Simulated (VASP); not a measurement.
# MgO: convergence, equation of state

MgO, Fm-3m (no. 225), 2 atoms in the cell. LDA; PAW potentials Mg, O (LDA set). VASP 6.6.1.

Wanted: equilibrium volume within 0.2 %; bulk modulus within 1 %.

What the run is for: equation of state; Accuracy asked: standard.

The series start from Plane-wave cutoff (eV): 520; k-point mesh: 9 × 9 × 9; Volumes: 5 from 0.92 to 1.08; Precision mode (PREC): Accurate; Electronic threshold (eV): 1e-6; Aspherical gradient terms in the spheres (LASPH): yes; Start of each volume: each volume from scratch. Each series keeps the choices made before it, and each single choice may use up half of a tolerance. Times cover all steps of a run.

## Plane-wave cutoff (eV)

| Plane-wave cutoff (eV) | Equilibrium volume (Å³/atom) | Bulk modulus (GPa) | Time (s) |
|---|---|---|---|
| 320 | 8.939 | 179.7 | 25 |
| 400 | 8.897 | 181.9 | 31 |
| 460 | 8.918 | 178 | 35 |
| 520 | 8.918 | 178.6 | 33 |
| 600 | 8.916 | 179 | 29 |
| 700 | 8.913 | 179.2 | 52 |
| 840 (reference) | 8.912 | 178.8 | 67 |

Chosen: 460, the loosest value from which every tighter one stays within half of the tolerance.

## k-point mesh

| k-point mesh | Equilibrium volume (Å³/atom) | Bulk modulus (GPa) | Time (s) |
|---|---|---|---|
| 3 × 3 × 3 | 8.947 | 185.9 | 12 |
| 4 × 4 × 4 | 8.918 | 182.9 | 14 |
| 5 × 5 × 5 | 8.919 | 178.2 | 16 |
| 6 × 6 × 6 | 8.919 | 180.3 | 20 |
| 7 × 7 × 7 | 8.917 | 178.5 | 22 |
| 9 × 9 × 9 | 8.918 | 178 | 35 |
| 11 × 11 × 11 | 8.917 | 178.2 | 33 |
| 14 × 14 × 14 (reference) | 8.917 | 178.8 | 57 |

Chosen: 7 × 7 × 7.

## Volumes

| Volumes | Equilibrium volume (Å³/atom) | Bulk modulus (GPa) | Time (s) |
|---|---|---|---|
| 5 from 0.88 to 1.12 | 8.918 | 178.1 | 20 |
| 5 from 0.92 to 1.08 | 8.917 | 178.5 | 22 |
| 7 from 0.91 to 1.09 (reference) | 8.918 | 178.6 | 30 |

Chosen: 5 from 0.88 to 1.12.

## Precision mode (PREC)

| Precision mode (PREC) | Equilibrium volume (Å³/atom) | Bulk modulus (GPa) | Time (s) |
|---|---|---|---|
| SingleN | 8.922 | 176.6 | 12 |
| Normal | 8.92 | 177.7 | 12 |
| Accurate (reference) | 8.918 | 178.1 | 20 |

Chosen: Normal.

## Electronic threshold (eV)

| Electronic threshold (eV) | Equilibrium volume (Å³/atom) | Bulk modulus (GPa) | Time (s) |
|---|---|---|---|
| 0.001 | 8.92 | 177.7 | 10 |
| 0.0001 | 8.92 | 177.7 | 11 |
| 1e-5 | 8.92 | 177.7 | 11 |
| 1e-6 | 8.92 | 177.7 | 12 |
| 1e-7 (reference) | 8.92 | 177.7 | 15 |

Chosen: 0.001.

## Aspherical gradient terms in the spheres (LASPH)

| Aspherical gradient terms in the spheres (LASPH) | Equilibrium volume (Å³/atom) | Bulk modulus (GPa) | Time (s) |
|---|---|---|---|
| no | 8.92 | 177.7 | 7.4 |
| yes (reference) | 8.92 | 177.7 | 10 |

Chosen: no.

## Start of each volume

| Start of each volume | Equilibrium volume (Å³/atom) | Bulk modulus (GPa) | Time (s) |
|---|---|---|---|
| each volume from scratch | 8.92 | 177.7 | 7.4 |
| orbitals of the volume before (WAVECAR) | 8.92 | 177.7 | 5.7 |

Chosen: orbitals of the volume before (WAVECAR); it saves 1.7 s of 7.4, less than 30 %.

## All choices together

| Input | Equilibrium volume (Å³/atom) | Bulk modulus (GPa) | Time (s) |
|---|---|---|---|
| the program's defaults (naive) | 8.867 | 203.1 | 7.9 |
| chosen settings | 8.92 | 177.7 | 5.7 |
| reference settings throughout | 8.912 | 178.8 | 203 |

The tolerance is met.

## The input

INCAR:
```
SYSTEM = MgO
GGA = CA
ISMEAR = 0
SIGMA = 0.03
LWAVE = .True.
LCHARG = .False.
ISIF = 2
NSW = 0
PREC = Normal
LASPH = .False.
LREAL = .False.
ALGO = Normal
EDIFF = 0.001
NELM = 120
GGA_COMPAT = .False.
ENCUT = 460
EFERMI = MIDGAP
```

KPOINTS:
```
Automatic mesh
0
Gamma
  7 7 7
  0 0 0
```

POSCAR.step1:
```
MgO
1.0
    0.0000000000      2.0095228227      2.0095228227
    2.0095228227      0.0000000000      2.0095228227
    2.0095228227      2.0095228227      0.0000000000
Mg O
1 1
Direct
    0.0000000000      0.0000000000      0.0000000000
    0.5000000000      0.5000000000      0.5000000000
```

POSCAR.step2:
```
MgO
1.0
    0.0000000000      2.0541934342      2.0541934342
    2.0541934342      0.0000000000      2.0541934342
    2.0541934342      2.0541934342      0.0000000000
Mg O
1 1
Direct
    0.0000000000      0.0000000000      0.0000000000
    0.5000000000      0.5000000000      0.5000000000
```

POSCAR.step3:
```
MgO
1.0
    0.0000000000      2.0970013927      2.0970013927
    2.0970013927      0.0000000000      2.0970013927
    2.0970013927      2.0970013927      0.0000000000
Mg O
1 1
Direct
    0.0000000000      0.0000000000      0.0000000000
    0.5000000000      0.5000000000      0.5000000000
```

POSCAR.step4:
```
MgO
1.0
    0.0000000000      2.1381295086      2.1381295086
    2.1381295086      0.0000000000      2.1381295086
    2.1381295086      2.1381295086      0.0000000000
Mg O
1 1
Direct
    0.0000000000      0.0000000000      0.0000000000
    0.5000000000      0.5000000000      0.5000000000
```

POSCAR.step5:
```
MgO
1.0
    0.0000000000      2.1777334726      2.1777334726
    2.1777334726      0.0000000000      2.1777334726
    2.1777334726      2.1777334726      0.0000000000
Mg O
1 1
Direct
    0.0000000000      0.0000000000      0.0000000000
    0.5000000000      0.5000000000      0.5000000000
```

Commands (each step's output is kept before the next begins):
```
cat potpaw_LDA.64/Mg/POTCAR potpaw_LDA.64/O/POTCAR > POTCAR
cp POSCAR.step1 POSCAR
mpirun -np 1 vasp_std > vasp.out
cp POSCAR.step2 POSCAR
mpirun -np 1 vasp_std > vasp.out
cp POSCAR.step3 POSCAR
mpirun -np 1 vasp_std > vasp.out
cp POSCAR.step4 POSCAR
mpirun -np 1 vasp_std > vasp.out
cp POSCAR.step5 POSCAR
mpirun -np 1 vasp_std > vasp.out
```

The chosen input took VASP 6.6.1 5.7 s on 1 core (Intel Xeon Platinum 8259CL @ 2.50GHz (Skylake/Cascade Lake)), a shared host.

## An input that fails: cutoff far too low

It runs to its end, but against the unchanged starting input it is off by 3.4 % in the equilibrium volume, 61 % in the bulk modulus.

Changes against the starting input:
```
(all steps)
- PREC = Accurate
- NELM = 120
- ENCUT = 520
+ PREC = Low
+ NELM = 99
+ ENCUT = 240
```
